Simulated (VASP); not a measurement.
# EuAl2Ga2 with PBEsol + U: from relaxation to properties, part 2 of 2

Wanted: the relaxed cell of EuAl2Ga2 and its properties. The start is a computed cell from the Materials Project.

VASP 6.6.1, plane waves and PAW; the level of theory is named at each step.

Still holding for the runs below: The magnetic order is the lowest of the few collinear ones that converged above; longer or canted patterns were not tried.

So far, moment of the cell, from the last line of the log (μB): step 2 (magnetic order: ferromagnetic) 7.04; step 7 (relaxing cell and atoms (PBEsol + U)) 7.03; step 8 (density, ELF and potential (PBEsol + U)) 7.03.

## (9) Band structure (PBEsol + U)

The mesh alone shows little of the dispersion and can miss band extrema, so KPOINTS_OPT adds a path through the symmetry points after the self-consistent cycle.

The input, INCAR:

```
SYSTEM = EuAl2Ga2
PREC = Accurate
ENCUT = 450
EDIFF = 1E-06
NELM = 150
ISMEAR = 1
SIGMA = 0.2
LREAL = .FALSE.
ALGO = Normal
GGA = PS
NBANDS = 46
ISPIN = 2
MAGMOM = 6.704 -0.01 -0.01 -0.013 -0.013
LDAU = .TRUE.
LDAUTYPE = 2
LDAUL = 3 -1 -1
LDAUU = 5 0 0
LDAUJ = 0 0 0
LDAUPRINT = 1
LASPH = .TRUE.
LMAXMIX = 6
AMIX = 0.2
BMIX = 1E-04
AMIX_MAG = 0.8
BMIX_MAG = 1E-04
LORBIT = 11
LWAVE = .FALSE.
LCHARG = .FALSE.
KPAR = 8
```

The input, POSCAR:

```
EuAl2Ga2
1.0
    0.0000000000     -4.2589335826      0.0000000000
   -4.2589335826      0.0000000000      0.0000000000
    2.1294667913     -2.1294667913     -5.4667473581
Eu Al Ga
1 2 2
Direct
    0.0000000000      0.0000000000      0.0000000000
    0.7500000000      0.7500000000      0.5000000000
    0.2500000000      0.2500000000      0.5000000000
    0.6137116584      0.3862883416      0.7725766832
    0.3862883416      0.6137116584      0.2274233168
```

The input, KPOINTS:

```
Automatic mesh
0
Gamma
6 6 6
0 0 0
```

The input, KPOINTS_OPT:

```
Line mode
16
Line-mode
Reciprocal
  0.00000000   0.00000000   0.00000000 GAMMA
  0.50000000  -0.50000000   0.50000000 X

  0.50000000  -0.50000000   0.50000000 X
  0.57586714  -0.42413286   0.50000000 Y

  0.57586714  -0.42413286   0.50000000 Y
  0.57586714   0.00000000   0.28793357 S

  0.57586714   0.00000000   0.28793357 S
  0.00000000   0.00000000   0.00000000 GAMMA

  0.00000000   0.00000000   0.00000000 GAMMA
  0.00000000   0.00000000  -0.50000000 Z

  0.00000000   0.00000000  -0.50000000 Z
  0.42413286   0.00000000  -0.28793357 S1

  0.42413286   0.00000000  -0.28793357 S1
  0.50000000   0.00000000   0.00000000 N

  0.50000000   0.00000000   0.00000000 N
  0.50000000  -0.50000000   0.25000000 P

  0.50000000  -0.50000000   0.25000000 P
  0.42413286  -0.42413286  -0.07586714 Y1

  0.42413286  -0.42413286  -0.07586714 Y1
  0.00000000   0.00000000  -0.50000000 Z

  0.50000000  -0.50000000   0.50000000 X
  0.50000000  -0.50000000   0.25000000 P
```

Potentials, in the order of the species: Eu, Al and Ga_d (PBE family, release 64).

On the command line:

```console
mpirun -np 8 vasp_std
```

Wall time 3.5 min (8 MPI ranks of Intel Xeon Platinum 8488C (Sapphire Rapids), shared host); peak memory 4 GiB.

Spin-orbit coupling is off here; with elements this heavy it splits and shifts levels by tenths of an eV or more. The cell is typed on its shortest vectors, so the axes of tensors and the coordinates of k-points follow the printed cell and not the standard setting.

Numbers from this step:

```yaml
bands: 46
pressure: -0.08918 GPa
```

Spin up. The electronic bands at the labelled points (eV, zero at the Fermi level; # counts the bands kept):

| point | #11 | #12 | #13 | #14 | #15 | #16 | #17 | #18 |
| --- | --- | --- | --- | --- | --- | --- | --- | --- |
| Γ | -1.17 | -1.11 | -0.44 | -0.28 | 0.54 | 0.54 | 0.55 | 3.10 |
| 0.47 of the way | -1.18 | -1.18 | -1.11 | -1.09 | 1.51 | 2.26 | 2.86 | 3.05 |
| X | -1.16 | -1.16 | -1.15 | -1.12 | 0.43 | 1.19 | 2.12 | 3.33 |
| 0.53 of the way | -1.16 | -1.16 | -1.15 | -1.12 | 0.40 | 1.25 | 2.10 | 3.39 |
| Y | -1.16 | -1.16 | -1.14 | -1.11 | 0.35 | 1.37 | 2.04 | 3.54 |
| 0.53 of the way | -1.16 | -1.14 | -1.07 | -1.00 | 0.88 | 1.29 | 1.46 | 3.21 |
| S | -1.15 | -1.09 | -1.06 | 0.28 | 0.48 | 1.18 | 1.47 | 2.02 |
| 0.47 of the way | -1.18 | -1.18 | -1.02 | -0.69 | 0.37 | 1.69 | 2.64 | 3.32 |
| Γ | -1.17 | -1.11 | -0.44 | -0.28 | 0.54 | 0.54 | 0.55 | 3.10 |
| 0.47 of the way | -1.13 | -1.11 | -1.09 | -0.17 | 0.58 | 0.58 | 0.89 | 3.29 |
| Z | -1.02 | -1.01 | -1.01 | -0.69 | 0.61 | 0.61 | 1.36 | 2.67 |
| 0.47 of the way | -1.02 | -1.00 | -0.78 | -0.56 | 0.93 | 1.27 | 1.74 | 1.95 |
| S1 | -1.15 | -1.09 | -1.06 | 0.28 | 0.48 | 1.18 | 1.47 | 2.02 |
| 0.53 of the way | -1.16 | -1.12 | -0.94 | 0.03 | 0.24 | 1.22 | 1.40 | 1.48 |
| N | -1.16 | -1.13 | -0.46 | -0.39 | -0.03 | 1.22 | 1.30 | 1.55 |
| 0.47 of the way | -1.16 | -1.15 | -1.11 | -1.03 | 0.20 | 2.11 | 2.17 | 2.87 |
| P | -1.16 | -1.16 | -1.15 | -1.15 | -0.57 | 2.64 | 2.64 | 2.88 |
| 0.47 of the way | -1.16 | -1.16 | -1.15 | -1.14 | -0.23 | 2.17 | 2.27 | 3.06 |
| Y1 | -1.16 | -1.16 | -1.14 | -1.11 | 0.35 | 1.37 | 2.04 | 3.54 |
| 0.53 of the way | -1.15 | -0.74 | -0.73 | -0.51 | 0.65 | 0.71 | 0.97 | 2.67 |
| Z | -1.02 | -1.01 | -1.01 | -0.69 | 0.61 | 0.61 | 1.36 | 2.67 |
| jump to X | -1.16 | -1.16 | -1.15 | -1.12 | 0.43 | 1.19 | 2.12 | 3.33 |
| 0.47 of the way | -1.16 | -1.16 | -1.15 | -1.14 | -0.19 | 2.02 | 2.25 | 3.13 |
| P | -1.16 | -1.16 | -1.15 | -1.15 | -0.57 | 2.64 | 2.64 | 2.88 |

Of the projections kept (Eu, Al, Ga), the largest for each band there; the rest of the weight can lie on other orbitals:

| point | #11 | #12 | #13 | #14 | #15 | #16 | #17 | #18 |
| --- | --- | --- | --- | --- | --- | --- | --- | --- |
| Γ | Eu 1.00 | Eu 1.00 | Eu 0.68 | Al 0.49 | Ga 0.70 | Ga 0.70 | Ga 0.60 | Ga 0.63 |
| X | Eu 1.00 | Eu 1.00 | Eu 0.99 | Eu 0.99 | Ga 0.61 | Ga 0.61 | Ga 0.49 | Eu 0.72 |
| Y | Eu 1.00 | Eu 1.00 | Eu 0.99 | Eu 0.99 | Ga 0.58 | Ga 0.59 | Ga 0.44 | Eu 0.69 |
| S | Eu 0.99 | Eu 0.98 | Eu 0.93 | Ga 0.42 | Eu 0.47 | Ga 0.38 | Ga 0.46 | Eu 0.51 |
| Γ | Eu 1.00 | Eu 1.00 | Eu 0.68 | Al 0.49 | Ga 0.70 | Ga 0.70 | Ga 0.60 | Ga 0.63 |
| Z | Ga 0.87 | Eu 0.97 | Eu 0.97 | Eu 0.47 | Ga 0.56 | Ga 0.56 | Ga 0.76 | Eu 0.53 |

Spin down. Electronic bands along the path, in eV, zero at the Fermi level; # counts the bands kept:

| point | #4 | #5 | #6 | #7 | #8 | #9 | #10 | #11 |
| --- | --- | --- | --- | --- | --- | --- | --- | --- |
| Γ | -2.34 | -2.34 | -0.67 | -0.04 | 0.42 | 0.42 | 0.74 | 3.51 |
| 0.47 of the way | -4.49 | -2.48 | -2.00 | -1.69 | 1.66 | 2.66 | 3.02 | 3.35 |
| X | -5.53 | -3.59 | -2.30 | -2.20 | 0.43 | 1.52 | 2.30 | 3.87 |
| 0.53 of the way | -5.28 | -3.62 | -2.31 | -2.18 | 0.41 | 1.59 | 2.28 | 3.92 |
| Y | -4.75 | -3.69 | -2.29 | -2.11 | 0.37 | 1.72 | 2.24 | 4.04 |
| 0.53 of the way | -2.98 | -2.96 | -1.97 | -1.55 | 1.01 | 1.63 | 1.74 | 3.30 |
| S | -2.67 | -1.78 | -1.68 | 0.15 | 0.59 | 1.32 | 1.74 | 2.27 |
| 0.47 of the way | -3.72 | -2.51 | -1.61 | -0.67 | 0.44 | 1.90 | 3.04 | 3.38 |
| Γ | -2.34 | -2.34 | -0.67 | -0.04 | 0.42 | 0.42 | 0.74 | 3.51 |
| 0.47 of the way | -2.33 | -2.33 | -1.22 | 0.07 | 0.61 | 0.61 | 0.98 | 4.07 |
| Z | -2.31 | -1.53 | -0.97 | -0.39 | 0.88 | 0.88 | 1.16 | 2.79 |
| 0.47 of the way | -2.16 | -0.99 | -0.83 | -0.52 | 1.10 | 1.46 | 1.77 | 2.00 |
| S1 | -2.67 | -1.78 | -1.68 | 0.15 | 0.59 | 1.32 | 1.74 | 2.27 |
| 0.53 of the way | -3.59 | -1.55 | -1.30 | -0.17 | 0.42 | 1.24 | 1.58 | 1.85 |
| N | -4.33 | -1.48 | -0.83 | -0.29 | -0.05 | 1.36 | 1.53 | 1.70 |
| 0.47 of the way | -4.16 | -2.62 | -2.50 | -1.62 | 0.42 | 2.36 | 2.37 | 3.28 |
| P | -5.58 | -3.32 | -2.25 | -2.25 | -0.58 | 2.91 | 2.91 | 3.10 |
| 0.47 of the way | -5.38 | -3.46 | -2.31 | -2.20 | -0.18 | 2.43 | 2.47 | 3.44 |
| Y1 | -4.75 | -3.69 | -2.29 | -2.11 | 0.37 | 1.72 | 2.24 | 4.04 |
| 0.53 of the way | -3.88 | -1.05 | -0.79 | -0.76 | 0.78 | 1.11 | 1.21 | 2.74 |
| Z | -2.31 | -1.53 | -0.97 | -0.39 | 0.88 | 0.88 | 1.16 | 2.79 |
| jump to X | -5.53 | -3.59 | -2.30 | -2.20 | 0.43 | 1.52 | 2.30 | 3.87 |
| 0.47 of the way | -5.54 | -3.48 | -2.29 | -2.22 | -0.14 | 2.27 | 2.44 | 3.55 |
| P | -5.58 | -3.32 | -2.25 | -2.25 | -0.58 | 2.91 | 2.91 | 3.10 |

Of the projections kept (Eu, Al, Ga), the largest for each band there; the rest of the weight can lie on other orbitals:

| point | #4 | #5 | #6 | #7 | #8 | #9 | #10 | #11 |
| --- | --- | --- | --- | --- | --- | --- | --- | --- |
| Γ | Ga 0.48 | Ga 0.48 | Al 0.88 | Eu 0.58 | Ga 0.88 | Ga 0.88 | Ga 0.60 | Ga 0.74 |
| X | Al 0.61 | Ga 0.67 | Ga 0.62 | Ga 0.51 | Ga 0.73 | Ga 0.69 | Ga 0.55 | Eu 0.62 |
| Y | Ga 0.55 | Ga 0.64 | Ga 0.66 | Ga 0.51 | Ga 0.71 | Ga 0.67 | Ga 0.52 | Eu 0.59 |
| S | Ga 0.67 | Ga 0.78 | Ga 0.65 | Ga 0.60 | Al 0.52 | Ga 0.42 | Ga 0.49 | Eu 0.41 |
| Γ | Ga 0.48 | Ga 0.48 | Al 0.88 | Eu 0.58 | Ga 0.88 | Ga 0.88 | Ga 0.60 | Ga 0.74 |
| Z | Ga 0.56 | Al 0.68 | Ga 0.90 | Ga 0.40 | Ga 0.68 | Ga 0.68 | Ga 0.84 | Al 0.66 |

There is no gap at this level.

## (10) Density of states (PBEsol + U)

Here the states are counted by energy and projected on the atoms. The mesh is finer than in the run before.

INCAR: that of step 9 with these lines changed.

```diff
@@ -5,3 +5,3 @@
 NELM = 150
-ISMEAR = 1
+ISMEAR = -5
 SIGMA = 0.2
@@ -29 +29,2 @@
 KPAR = 8
+NEDOS = 2001
```

POSCAR is that of step 9.

The input, KPOINTS:

```
Automatic mesh
0
Gamma
8 8 8
0 0 0
```

On the command line:

```console
mpirun -np 8 vasp_std
```

Wall time 84 s (8 MPI ranks); peak memory 4.1 GiB.

With tetrahedra the forces and stress of a metal are not exact derivatives of the energy.

Numbers from this step:

- SCF cycles: 18
- irreducible k-points: 59
- free energy (TOTEN): -28.08 eV
- Fermi energy: 5.769 eV
- pressure: -0.04265 GPa
- moment of the cell, from the last line of the log: 7.012 μB
- DOS at the Fermi level: 0.8467 states/eV/cell

The density of states has structure finer than the step of the table below, so its rows give means over 1 eV, whole bins alone (the curve runs from -12.0 to 3.61 eV). Peaks (eV: height): total up -1.2: 46.7; total down -2.3: 1.83, -2.2: 1.78, 0.5: 1.78, 1.8: 2.04; Eu f up -1.2: 44.7; Eu f down 0.5: 0.007, 1.8: 0.0133; Ga p down -2.3: 0.354, -2.2: 0.361, 0.5: 0.224, 1.8: 0.171.

States under -12.0 eV and over 3.6 eV are left out. The density of states by energy, zero at the Fermi level; means over each step; 7 of 9 lines; values in states/eV/cell:

| energy (eV) | total up | total down | Eu f up | Eu f down | Ga p down | Al p down | Eu d down |
| --- | --- | --- | --- | --- | --- | --- | --- |
| -11 | 1.1e-4 | 0 | 0 | 0 | 0 | 0 | 0 |
| -10 | 0.232 | 0.208 | 0 | 0 | 0.00262 | 0.00114 | 5.2e-5 |
| -9 | 0.517 | 0.500 | 6.3e-5 | 0 | 0.00898 | 0.00755 | 0.00101 |
| -8 | 0.674 | 0.688 | 2.7e-4 | 6.6e-5 | 0.0140 | 0.0187 | 0.00416 |
| -7 | 0.512 | 0.531 | 7.4e-4 | 2.0e-4 | 0.0215 | 0.0218 | 0.00393 |
| -6 | 0.167 | 0.117 | 3.8e-4 | 6.9e-5 | 0.00800 | 0.00400 | 9.9e-4 |
| -5 | 0.913 | 0.938 | 0.00407 | 7.3e-4 | 0.127 | 0.0211 | 0.00976 |
| -4 | 0.725 | 0.673 | 0.00664 | 7.7e-4 | 0.0926 | 0.0337 | 0.00793 |
| -3 | 0.976 | 0.820 | 0.0228 | 7.8e-4 | 0.143 | 0.0656 | 0.0119 |
| -2 | 1.66 | 1.42 | 0.303 | 0.00171 | 0.291 | 0.120 | 0.0460 |
| -1 | 7.33 | 0.829 | 6.36 | 0.00198 | 0.177 | 0.0579 | 0.0372 |
| 0 | 0.886 | 0.686 | 0.0946 | 0.00256 | 0.0880 | 0.0337 | 0.0419 |
| 1 | 1.04 | 0.944 | 0.0346 | 0.00470 | 0.104 | 0.0402 | 0.0686 |
| 2 | 1.66 | 1.57 | 0.0278 | 0.0101 | 0.130 | 0.0717 | 0.147 |
| 3 | 1.52 | 1.40 | 0.0171 | 0.0139 | 0.112 | 0.0754 | 0.160 |

The finer mesh and the other smearing move the Fermi level by +0.02 eV from the 6×6×6 run, a small shift, which tests the Fermi level alone.

## (11) Vibrations at Γ (PBEsol + U)

Zone-centre modes test whether the atoms sit at a minimum within this cell. IBRION = 6 takes the force constants from differences of forces between displaced cells, so the forces must be tight.

INCAR: that of step 10 with these lines changed.

```diff
@@ -3,5 +3,5 @@
 ENCUT = 450
-EDIFF = 1E-06
+EDIFF = 1E-08
 NELM = 150
-ISMEAR = -5
+ISMEAR = 1
 SIGMA = 0.2
@@ -10,3 +10,3 @@
 GGA = PS
-NBANDS = 46
+NBANDS = 37
 ISPIN = 2
@@ -29,2 +29,6 @@
 KPAR = 8
-NEDOS = 2001
+IBRION = 6
+NFREE = 2
+POTIM = 0.015
+ISIF = 2
+NSW = 1
```

POSCAR is that of step 10.

KPOINTS is that of step 10.

On the command line:

```console
mpirun -np 8 vasp_std
```

Run time: 19 min. Hardware: 8 MPI ranks; peak memory 9.9 GiB; 2.6 h of CPU time.

The last energy, forces, stress and levels in OUTCAR belong to the last displaced cell, not to the cell of POSCAR. DFT+U on an f shell has many metastable occupations, and no search among them was made.

This step gave:

```yaml
bands: 37
pressure_of_the_cell: -0.02441 GPa
largest_force_of_the_cell: 0.02631 eV/Å
```

The modes at Γ (shares of kinetic energy by element, %):

| mode | frequency (cm⁻¹) | symmetry | Eu % | Al % | Ga % |
| --- | --- | --- | --- | --- | --- |
| 1 | -0.2 | acoustic | 44 | 16 | 40 |
| 2 | -0.1 | acoustic | 44 | 16 | 40 |
| 3 | -0.1 | acoustic | 44 | 16 | 40 |
| 4 | 60.1 | Eg | 0 | 16 | 84 |
| 5 | 60.1 | Eg | 0 | 16 | 84 |
| 6 | 98.9 | A2u | 55 | 5 | 40 |
| 7 | 110.6 | Eu | 56 | 13 | 31 |
| 8 | 110.6 | Eu | 56 | 13 | 31 |
| 9 | 236.7 | A1g | 0 | 0 | 100 |
| 10 | 237.3 | Eu | 0 | 71 | 29 |
| 11 | 237.3 | Eu | 0 | 71 | 29 |
| 12 | 240.2 | Bg | 0 | 100 | 0 |
| 13 | 283.3 | A2u | 1 | 79 | 20 |
| 14 | 284.7 | Eg | 0 | 84 | 16 |
| 15 | 284.7 | Eg | 0 | 84 | 16 |

Displacements in mode 5 (60.1 cm⁻¹), the largest set to 1:
```
Eu1  0.00  0.00  0.00
Al2  0.23 -0.70  0.00
Al3 -0.23  0.70  0.00
Ga4  0.33  1.00  0.00
Ga5 -0.33 -1.00  0.00
```

Displacements in mode 7 (110.6 cm⁻¹), the largest set to 1:
```
Eu1  0.41 -1.00  0.00
Al2 -0.34  0.82  0.00
Al3 -0.34  0.82  0.00
Ga4 -0.32  0.78  0.00
Ga5 -0.32  0.78  0.00
```

The three acoustic modes lie within 0.2 cm⁻¹ of zero, and all others are real. By the characters of their eigenvectors the optical modes sort into (cm⁻¹) Raman active: Eg 60, A1g 237, Bg 240, Eg 285; infrared active: A2u 99, Eu 111, Eu 237, A2u 283. B labels carry no number here, since it depends on the setting of the axes. With a centre of inversion no mode is active in both.

## (12) Relaxing the atoms (PBEsol + U), changed input

This run is made with a changed input; what comes of it follows.

INCAR: that of step 11 with these lines changed.

```diff
@@ -1,6 +1,6 @@
 SYSTEM = EuAl2Ga2
-PREC = Accurate
-ENCUT = 450
-EDIFF = 1E-08
-NELM = 150
+PREC = Normal
+ENCUT = 220
+EDIFF = 1E-06
+NELM = 98
 ISMEAR = 1
@@ -29,6 +29,5 @@
 KPAR = 8
-IBRION = 6
-NFREE = 2
-POTIM = 0.015
+IBRION = 2
+NSW = 30
 ISIF = 2
-NSW = 1
+EDIFFG = -0.01
```

POSCAR is that of step 11.

The input, KPOINTS:

```
Automatic mesh
0
Gamma
6 6 6
0 0 0
```

On the command line:

```console
mpirun -np 8 vasp_std
```

Wall time 23 s (8 MPI ranks); peak memory 1.3 GiB.

Convergence was reached, but on settings outside the sound range, so the numbers are no properties of the crystal.

The fault in the input: cutoff too low (ENCUT = 220 and PREC = "Normal"). Raise ENCUT.

## (13) What came out

```
relaxed volume                            : 19.83 Å³/atom
relaxed conventional cell a, b, c         : 4.259, 4.259, 10.933 Å
space group after relaxing, within 0.02 Å : I4/mmm (No. 139)
moment of the cell (8×8×8 mesh)           : 7.01 μB
largest site moment (8×8×8 mesh)          : 6.70 μB on Eu1
band gap                                  : none, a metal
DOS at the Fermi level                    : 0.847 states/eV/cell
highest zone-centre mode                  : 285 cm⁻¹
```

In words: With PBEsol + U, EuAl2Ga2 relaxes to 19.83 Å³/atom in space group I4/mmm, comes out as a metal and keeps moments of up to 6.70 μB (8×8×8 mesh). Band structure (PBEsol + U), spin up: Of the bands kept, 2 cross the Fermi level on this path. Band structure (PBEsol + U), spin down: Of the bands kept, 2 cross the Fermi level on this path. Vibrations at Γ (PBEsol + U): The highest mode in this list at Γ, 284.7 cm⁻¹, is mostly motion of Al (84 % of the kinetic energy). Spin-orbit coupling is left out, and with elements this heavy it would split and shift bands near the Fermi level. The k-sampling is coarse for a metal, so the Fermi level, moments, pressures and the shape of the cell carry errors. Only a few collinear orders were tried, on the cell as listed. The runs after the search are ferromagnetic, while the crystal orders antiferromagnetically, so what depends on the order belongs to another state. Modes at Γ alone can't show that the crystal is stable at other wave vectors. No search among competing phases was made, and a listed structure need not be the one stable at ambient conditions. All values are for a static lattice at zero temperature.

[Lines on the potential files, build, host, timing and source positions are cut from VASP's logs without a mark.]

[Logs are printed without paths, hosts, clocks, repeated set-up lines and the standing remarks that a program may print on its own settings, such as how far it seeks lower states.]

[Hosts, paths, dates, database ids (printed as entryN), source tags and the programs' standing remarks are cut or masked in the printed files.]

[A measured line is paired with the nearest computed mode of its activity, which favours agreement.]

[In band tables of VASP the shares of atoms and orbitals are scaled to a sum of 1 inside the atoms' spheres.]
